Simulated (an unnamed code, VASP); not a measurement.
# Cross-check of Si36Pb7O79 (amorphous 84SiO2-16PbO (mol %)) between VASP and the unnamed code

One calculation is typed for both programs; each brings its own data sets. How far apart do they land? Of the first pair: The structure shown is the start of the unnamed-code relaxation below; VASP solves that cell, so the two are compared at the walk's first step.

Main program and level: unnamed code; plane waves, with VASP 6.6.1 beside it; PBE.

### Step 1. The starting structure

The cell holds 122 atoms: 36 Si, 7 Pb and 79 O. Cell: a = 12.166 Å, b = 12.166 Å, c = 12.166 Å, α = 90.0°, β = 90.0°, γ = 90.0°. As first built, before any earlier steps moved the atoms or strained the cell (in the runner's words): 122 atoms (36 Si, 7 Sr, 79 O) placed at random at 2.61 g/cm^3, melted at 5000 K for 10 ps at fixed volume with the Morse and Coulomb pair potential with partial charges (Pedone, Malavasi, Menziani, Cormack and Segre, J. Phys. Chem. B 110, 11780 (2006)). Quenched from 5000 K to 300 K at 100 K/ps and fixed volume, held 10 ps at zero pressure, then minimised at fixed cell. Then Sr was replaced by Pb and the cell scaled by 1.008 (the potential has no terms for the new elements, so the cell is a start for a DFT relaxation).

### Step 2. The unnamed code: relaxation, PBE

The unnamed code runs on its default PAW (the set named soft_2) files.

The two programs are compared at the cell with which this relaxation starts, whose forces are those of its first step.

Contents of input.yaml:

```yaml
crystal:
  lattice:
    - [12.16623, 0.0, 0.0]
    - [0.0, 12.16623, 0.0]
    - [0.0, 0.0, 12.16623]
  atoms:
    - { symbol: Si, position: [0.79647, 0.21731, 0.70792] }
    - { symbol: Si, position: [0.0163, 0.07094, 0.30937] }
    - { symbol: Si, position: [0.79754, 0.50484, 0.24229] }
    - { symbol: Si, position: [0.00241, 0.35934, 0.0008] }
    - { symbol: Si, position: [0.61596, 0.24532, 0.88193] }
    - { symbol: Si, position: [0.34623, 0.53295, 0.01068] }
    - { symbol: Si, position: [0.96422, 0.31023, 0.25564] }
    - { symbol: Si, position: [0.69155, 0.04594, 0.55668] }
    - { symbol: Si, position: [0.66727, 0.57879, 0.78912] }
    - { symbol: Si, position: [0.05243, 0.03904, 0.56815] }
    - { symbol: Si, position: [0.9542, 0.14465, 0.90497] }
    - { symbol: Si, position: [0.74279, 0.83196, 0.41834] }
    - { symbol: Si, position: [0.74633, 0.6081, 0.55551] }
    - { symbol: Si, position: [0.73639, 0.1045, 0.05212] }
    - { symbol: Si, position: [0.56051, 0.50766, 0.24527] }
    - { symbol: Si, position: [0.35707, 0.29522, 0.89375] }
    - { symbol: Si, position: [0.37961, 0.87992, 0.00529] }
    - { symbol: Si, position: [0.52874, 0.70408, 0.07961] }
    - { symbol: Si, position: [0.47424, 0.95715, 0.65788] }
    - { symbol: Si, position: [0.27417, 0.14906, 0.3002] }
    - { symbol: Si, position: [0.75143, 0.84387, 0.03755] }
    - { symbol: Si, position: [0.32418, 0.54916, 0.27429] }
    - { symbol: Si, position: [0.84035, 0.37526, 0.51368] }
    - { symbol: Si, position: [0.19425, 0.36422, 0.36908] }
    - { symbol: Si, position: [0.54648, 0.46144, 0.60027] }
    - { symbol: Si, position: [0.08349, 0.53002, 0.69034] }
    - { symbol: Si, position: [0.62182, 0.26242, 0.44193] }
    - { symbol: Si, position: [0.39201, 0.12296, 0.07635] }
    - { symbol: Si, position: [0.58543, 0.26456, 0.18486] }
    - { symbol: Si, position: [0.46389, 0.74157, 0.79449] }
[... 86 atom lines left out ...]
    - { symbol: O, position: [0.62953, 0.81513, 0.35948] }
    - { symbol: O, position: [0.04335, 0.68492, 0.99323] }
    - { symbol: O, position: [0.88332, 0.1831, 0.79877] }
    - { symbol: O, position: [0.88307, 0.40026, 0.95235] }
    - { symbol: O, position: [0.739, 0.94705, 0.4867] }
    - { symbol: O, position: [0.67754, 0.23404, 0.76586] }
kpoints:
  mp_grid: { grid: [1, 1, 1] }
hamiltonian:
  xc: pbe
scf:
  occupations: { method: gaussian, width: 0.05 }
output:
  forces: true
relax:
  f_tol: 0.05
  max_steps: 150
  cell: {}
```

Started as:

```console
> dft run input.yaml --threads 4 --pin off --max-ram 8192MiB --backend cpu --events-out ev --progress --plain --runs-dir out
```

Numbers of over 12 decimals in the logs are rounded to 6 here.

The log of the run:

```text
Engine: dft, aarch64-unknown-linux-gnu
Pseudopotentials: kind: paw
Pseudopotential: Si, paw, valence charge 4, recommended cutoff 420 eV (normal), Si.paw
Pseudopotential: Pb, paw, valence charge 14, recommended cutoff 420 eV (normal), Pb.paw
Pseudopotential: O, paw, valence charge 6, recommended cutoff 420 eV (normal), O.paw
Functional definition: PBE
  parameter kappa = 0.804
  parameter beta = 0.066725
  exchange = pbe_x(kappa = kappa, mu = beta*pi^2/3)
  correlation = pbe_c(beta = beta)
Crystal: 122 atoms, lattice volume = 1800.811 Å³
Basis set: ecut = 420 eV, 35273 PW (Γ), exchange–correlation on 180×180×180 points (8 copies of the dense FFT grid, shifted against one another)
Bands: 480, of which v1, the nominal top of the filled ones, is band 358 counted from 1 (357 counted from 0)
Symmetry: 1 space group operations
Space group: P1 (ITA 1), of the structure as read, at distance tolerance 1.2e-4 Å
k-points: 1
Non-local potential: Si, projectors of the file, l = 0: 2, l = 1: 2, l = 2: 2
Non-local potential: Pb, projectors of the file, l = 0: 2, l = 1: 2, l = 2: 2, l = 3: 2
Non-local potential: O, projectors of the file, l = 0: 2, l = 1: 2, l = 2: 1
PAW form: soft (Blöchl's): semilocal exchange-correlation on the pseudo side does not see the compensation charge
PAW one-centre angular grid: Si, 110 points (default); XC on 64 Gauss nodes
PAW one-centre angular grid: Pb, 590 points (default); XC on 64 Gauss nodes
PAW one-centre angular grid: O, 110 points (default); XC on 64 Gauss nodes
Initial density: superposition of atomic densities (neutral atoms: chi_scale 0, normalization atom), corrected by the library's trained network
Initial wavefunctions: pseudopotential atomic-orbital guess
Functional: x = pbe(κ = 0.804, μ = 0.219515), c = pbe(β = 0.066725)
SCF iter   1: F=—  HF=-151167.399081 eV  |F-HF|=—  |Δ(HF+E_count)|=         —  Δρ=2.28e-3  dr2=1.53e-1  ethr=1.77e-3  ⟨swp⟩=6.0  Hψ=2280  notcnv=0  defer=66
preconditioner: auto → Resta (q_TF=auto, 2.340 Å⁻¹)  ε∞=3.1  [insulator: Δε(μ)=2.373 eV  Ē_g=16.164 eV  σ=0.050 eV  W_gap=1.00  n_scr=388 (ndim 8)  ℏωp=23.4 eV  f_vac=0.167  D(μ)=0.00/eV (n_scr^D=0)  ε∞_Penn≈3.1]
SCF iter   2: F=—  HF=-151167.388579 eV  |F-HF|=—  |Δ(HF+E_count)|=   1.05e-2  Δρ=1.24e-3  dr2=3.64e-2  ethr=2.14e-5  ⟨swp⟩=2.0  Hψ=803  notcnv=0  defer=105
SCF iter   3: F=—  HF=-151167.388096 eV  |F-HF|=—  |Δ(HF+E_count)|=   4.83e-4  Δρ=7.09e-4  dr2=1.29e-2  ethr=5.08e-6  ⟨swp⟩=2.0  Hψ=665  notcnv=0  defer=105
SCF iter   4: F=—  HF=-151167.386460 eV  |F-HF|=—  |Δ(HF+E_count)|=   1.64e-3  Δρ=2.32e-4  dr2=1.24e-3  ethr=1.80e-6  ⟨swp⟩=2.0  Hψ=660  notcnv=0  defer=105
SCF iter   5: F=—  HF=-151167.386414 eV  |F-HF|=—  |Δ(HF+E_count)|=   4.59e-5  Δρ=1.16e-4  dr2=2.56e-4  ethr=1.74e-7  ⟨swp⟩=2.0  Hψ=666  notcnv=0  defer=105
SCF iter   6: F=—  HF=-151167.386437 eV  |F-HF|=—  |Δ(HF+E_count)|=   2.36e-5  Δρ=4.06e-5  dr2=3.26e-5  ethr=3.57e-8  ⟨swp⟩=2.0  Hψ=654  notcnv=0  defer=105
SCF iter   7: F=—  HF=-151167.390644 eV  |F-HF|=—  |Δ(HF+E_count)|=   4.21e-3  Δρ=2.44e-5  dr2=1.00e-5  ethr=4.55e-9  ⟨swp⟩=2.0  Hψ=776  notcnv=0  defer=115
SCF iter   8: F=—  HF=-151167.390644 eV  |F-HF|=—  |Δ(HF+E_count)|=   2.69e-7  Δρ=7.73e-6  dr2=1.24e-6  ethr=1.40e-9  ⟨swp⟩=2.0  Hψ=660  notcnv=0  defer=115
SCF iter   9: F=—  HF=-151167.390645 eV  |F-HF|=—  |Δ(HF+E_count)|=   4.79e-7  Δρ=3.72e-6  dr2=2.39e-7  ethr=1.73e-10  ⟨swp⟩=2.0  Hψ=660  notcnv=0  defer=115
SCF iter  10: F=-151167.390645 eV  HF=-151167.390645 eV  |F-HF|=6.46e-9  |Δ(HF+E_count)|=   1.08e-9  Δρ=1.39e-6  dr2=3.77e-8  ethr=1.40e-11  ⟨swp⟩=4.0  Hψ=1460  notcnv=0
SCF 1 converged in 10 iterations: F = -151167.390645 eV  dr2 = 3.77e-8
  greatest PAW one-centre occupation: 0.984 electrons in one spin orbital (limit 2), on the Pb atom at site 42 (counted from 0), in its partial waves of l = 2
relax step   1: F+E_penalty+E_count = -151167.39064488 eV  Δ(F+E_penalty+E_count) = +0.000e0 eV  max|allowed force component| = 2.770e0 eV/Å  Δτ_max = 0.0000 Å  P = +1.645 GPa  Ω = 1800.811 Å³  (10 SCF iters, dr2 threshold 1.00e-7 eV, accepted)
Crystal: 122 atoms, lattice volume = 1792.305 Å³
Basis set: ecut = 420 eV, 35049 PW (Γ), exchange–correlation on 180×180×180 points (8 copies of the dense FFT grid, shifted against one another)
Initial density: handed on by an earlier stage of this run
Initial wavefunctions: those handed on with the density
iter 1 solved again at ethr=1.19e-4 eV; its pass at ethr=3.10e-3 eV (dr2=8.48e-1 eV) is discarded
SCF iter   1: F=—  HF=-151170.724266 eV  |F-HF|=—  |Δ(HF+E_count)|=         —  Δρ=6.74e-3  dr2=8.28e-1  ethr=1.19e-4  ⟨swp⟩=6.0  Hψ=2351  notcnv=0
preconditioner: auto → Resta (q_TF=auto, 2.341 Å⁻¹)  ε∞=3.1  [insulator: Δε(μ)=2.207 eV  Ē_g=16.208 eV  σ=0.050 eV  W_gap=1.00  n_scr=388 (ndim 8)  ℏωp=23.5 eV  f_vac=0.166  D(μ)=0.00/eV (n_scr^D=0)  ε∞_Penn≈3.1]
[...]
- { symbol: Si, position: [0.367605, 0.284542, 0.910697] }
    - { symbol: Si, position: [0.373110, 0.893411, -0.00246377] }
    - { symbol: Si, position: [0.491238, 0.699649, 0.067822] }
    - { symbol: Si, position: [0.473644, 0.957844, 0.644344] }
    - { symbol: Si, position: [0.274449, 0.131423, 0.292759] }
    - { symbol: Si, position: [0.706138, 0.824263, 0.050447] }
    - { symbol: Si, position: [0.337444, 0.554784, 0.272800] }
    - { symbol: Si, position: [0.840142, 0.359517, 0.538164] }
    - { symbol: Si, position: [0.192218, 0.374878, 0.356955] }
    - { symbol: Si, position: [0.559159, 0.476522, 0.595624] }
    - { symbol: Si, position: [0.109822, 0.581208, 0.701262] }
    - { symbol: Si, position: [0.645870, 0.265407, 0.441277] }
    - { symbol: Si, position: [0.403088, 0.119502, 0.092813] }
    - { symbol: Si, position: [0.595783, 0.251464, 0.193170] }
    - { symbol: Si, position: [0.470476, 0.755688, 0.791642] }
    - { symbol: Si, position: [0.074318, 0.361864, 0.565184] }
    - { symbol: Si, position: [0.094107, 0.534186, 0.943928] }
    - { symbol: Si, position: [0.763098, 0.437406, 0.966934] }
    - { symbol: Si, position: [0.304542, 0.986521, 0.467119] }
    - { symbol: Si, position: [0.856431, 0.749381, 0.229510] }
    - { symbol: Si, position: [0.341954, 0.602755, 0.646627] }
    - { symbol: Pb, position: [0.183773, 0.712358, 0.449415] }
    - { symbol: Pb, position: [-0.034301, 0.778132, -0.012252] }
    - { symbol: Pb, position: [0.477461, 0.734093, 0.423281] }
    - { symbol: Pb, position: [0.361926, 0.228835, 0.663950] }
    - { symbol: Pb, position: [0.973724, 0.885469, 0.689408] }
    - { symbol: Pb, position: [0.115229, 0.871690, 0.221941] }
    - { symbol: Pb, position: [0.186200, 0.057777, 0.857018] }
    - { symbol: O, position: [0.615887, 0.474423, 0.711920] }
    - { symbol: O, position: [0.395167, 0.801019, 0.090113] }
    - { symbol: O, position: [0.739143, 0.531232, 0.879364] }
    - { symbol: O, position: [0.747881, 0.634364, 0.699686] }
    - { symbol: O, position: [0.411645, 0.933172, 0.529717] }
    - { symbol: O, position: [0.773227, 0.720551, 0.518937] }
    - { symbol: O, position: [0.862646, 0.610507, 0.233474] }
    - { symbol: O, position: [0.209562, 0.578789, 0.987535] }
    - { symbol: O, position: [0.351224, 0.197804, 1.002245] }
    - { symbol: O, position: [0.324974, 0.685685, 0.551308] }
    - { symbol: O, position: [0.845582, 0.798239, 0.349717] }
    - { symbol: O, position: [0.110507, 0.244201, 0.625466] }
    - { symbol: O, position: [0.327992, 0.520600, 0.149091] }
    - { symbol: O, position: [0.593396, 0.991511, 0.618205] }
    - { symbol: O, position: [0.757182, 0.492787, 0.085226] }
    - { symbol: O, position: [0.962824, 0.202160, 0.293511] }
    - { symbol: O, position: [-0.00461954, -0.016222, 0.860560] }
    - { symbol: O, position: [0.167618, 0.376039, 0.480888] }
    - { symbol: O, position: [0.579133, 0.677147, 0.819186] }
    - { symbol: O, position: [0.037143, 0.109547, 0.471824] }
    - { symbol: O, position: [0.431129, 0.497593, 0.609380] }
    - { symbol: O, position: [0.494870, 0.179864, 0.159921] }
    - { symbol: O, position: [0.963281, 0.342175, 0.502315] }
    - { symbol: O, position: [0.775457, 0.093338, 0.630276] }
[...]
- { symbol: O, position: [-0.036067, 0.783190, 0.173593] }
    - { symbol: O, position: [0.018218, 0.187777, 0.939408] }
    - { symbol: O, position: [0.628745, 0.802694, 0.379320] }
    - { symbol: O, position: [-0.00599029, 0.593437, 1.006067] }
    - { symbol: O, position: [0.865646, 0.161699, 0.802477] }
    - { symbol: O, position: [0.880021, 0.368513, 0.951411] }
    - { symbol: O, position: [0.755251, 0.940481, 0.487273] }
    - { symbol: O, position: [0.666137, 0.237147, 0.761314] }
```

The job ended after 19 min (4 threads of Arm Neoverse V1, shared host; peak memory 2.8 GiB).

### Step 3. VASP: single point, PBE, start cell, pair 1

The same cell, functional, mesh and smearing now go to VASP, with its own data sets.

Lines of VASP's logs that name or quote its potential files are left out.

Contents of INCAR:

```
SYSTEM = Si36Pb7O79
PREC = Accurate
ENCUT = 520
EDIFF = 1E-06
NELM = 120
ISMEAR = 0
SIGMA = 0.05
LREAL = Auto
ALGO = Normal
GGA = PE
NBANDS = 448
LORBIT = 11
LWAVE = .FALSE.
LCHARG = .FALSE.
ISIF = 2
LASPH = .TRUE.
GGA_COMPAT = .FALSE.
EFERMI = MIDGAP
NCORE = 4
```

Contents of POSCAR:

```
Si36Pb7O79
1.0
   12.1662300000      0.0000000000      0.0000000000
    0.0000000000     12.1662300000      0.0000000000
    0.0000000000      0.0000000000     12.1662300000
Si Pb O
36 7 79
Direct
    0.7964669417      0.2173064294      0.7079185582
    0.0162992151      0.0709422722      0.3093727474
    0.7975436927      0.5048400367      0.2422936275
    0.0024083056      0.3593389242      0.0007972889
    0.6159590933      0.2453183936      0.8819330228
    0.3462288647      0.5329506347      0.0106770955
    0.9642181678      0.3102275726      0.2556420518
    0.6915535873      0.0459386351      0.5566802535
    0.6672732638      0.5787906360      0.7891187328
    0.0524320188      0.0390424971      0.5681464184
    0.9541986301      0.1446462873      0.9049722059
    0.7427937825      0.8319586265      0.4183383020
    0.7463281559      0.6081012771      0.5555130883
    0.7363908129      0.1045023808      0.0521196788
    0.5605105279      0.5076593160      0.2452690768
    0.3570703496      0.2952188147      0.8937526251
    0.3796081448      0.8799192519      0.0052933407
    0.5287422644      0.7040800642      0.0796138163
    0.4742389384      0.9571494210      0.6578784060
    0.2741687441      0.1490601444      0.3001998154
    0.7514324487      0.8438686430      0.0375465530
    0.3241760184      0.5491594356      0.2742920362
    0.8403507085      0.3752600436      0.5136759703
    0.1942508074      0.3642212912      0.3690789998
    0.5464798874      0.4614412188      0.6002681192
    0.0834934076      0.5300162828      0.6903371052
    0.6218195776      0.2624231171      0.4419281898
    0.3920113297      0.1229633173      0.0763506855
    0.5854319703      0.2645601801      0.1848559496
    0.4638906218      0.7415690810      0.7944860487
[... 86 atom lines left out ...]
    0.6295294434      0.8151333651      0.3594786553
    0.0433495010      0.6849204725      0.9932329078
    0.8833221138      0.1830969824      0.7987683942
    0.8830673101      0.4002636807      0.9523492487
    0.7389963859      0.9470476886      0.4866996596
    0.6775393857      0.2340412765      0.7658576239
```

Contents of KPOINTS:

```
Automatic mesh
0
Gamma
1 1 1
0 0 0
```

PAW data sets: Si, Pb_d and O (PBE family, release 64).

Started as:

```console
> mpirun -np 16 vasp_gam
```

The log of the run:

```text
[banner, memory and clock lines left out]
running   16 mpi-ranks, on    1 nodes
[...]
LDA part: xc-table for (Slater+PW92), standard interpolation
 POSCAR, INCAR and KPOINTS ok, starting setup
[...]
entering main loop
       N       E                     dE             d eps       ncg     rms          rms(c)
DAV:   1     0.900048873718E+04    0.90005E+04   -0.39412E+05   896   0.167E+03
DAV:   2     0.384723323566E+03   -0.86158E+04   -0.81406E+04  1048   0.448E+02
DAV:   3    -0.955808380021E+03   -0.13405E+04   -0.13033E+04  1016   0.203E+02
DAV:   4    -0.105681221386E+04   -0.10100E+03   -0.10036E+03  1304   0.606E+01
[...]
DAV:  17    -0.914702376869E+03    0.42391E-05   -0.11528E-04  1248   0.265E-02    0.129E-02
DAV:  18    -0.914702377327E+03   -0.45731E-06   -0.35517E-05  1072   0.128E-02    0.905E-03
DAV:  19    -0.914702376668E+03    0.65823E-06   -0.56704E-06   984   0.761E-03
   1 F= -.91470238E+03 E0= -.91470238E+03  d E =0.000000E+00
```

OUTCAR, selected parts (step 3):

```text
  FREE ENERGIE OF THE ION-ELECTRON SYSTEM (eV)
  ---------------------------------------------------
  free  energy   TOTEN  =      -914.7023766684 eV

  energy  without entropy=     -914.7023766684  energy(sigma->0) =     -914.70237667

[... 2 further parts left out ...]
[key lines of the parts left out:]
E-fermi :   3.0870
```

The run ends at a pressure of 1.74 GPa, with forces up to 3.4 eV/Å.

(Continued in part 2 of 2.)

[Lines on the potential files, build, host, timing and source positions are cut from VASP's logs without a mark.]

[Logs are printed without paths, hosts, clocks, repeated set-up lines and the standing remarks that a program may print on its own settings, such as how far it seeks lower states.]

[Hosts, paths, dates, database ids (printed as entryN), source tags and the programs' standing remarks are cut or masked in the printed files.]

[VASP runs that did not converge can be left out without a line of their own.]
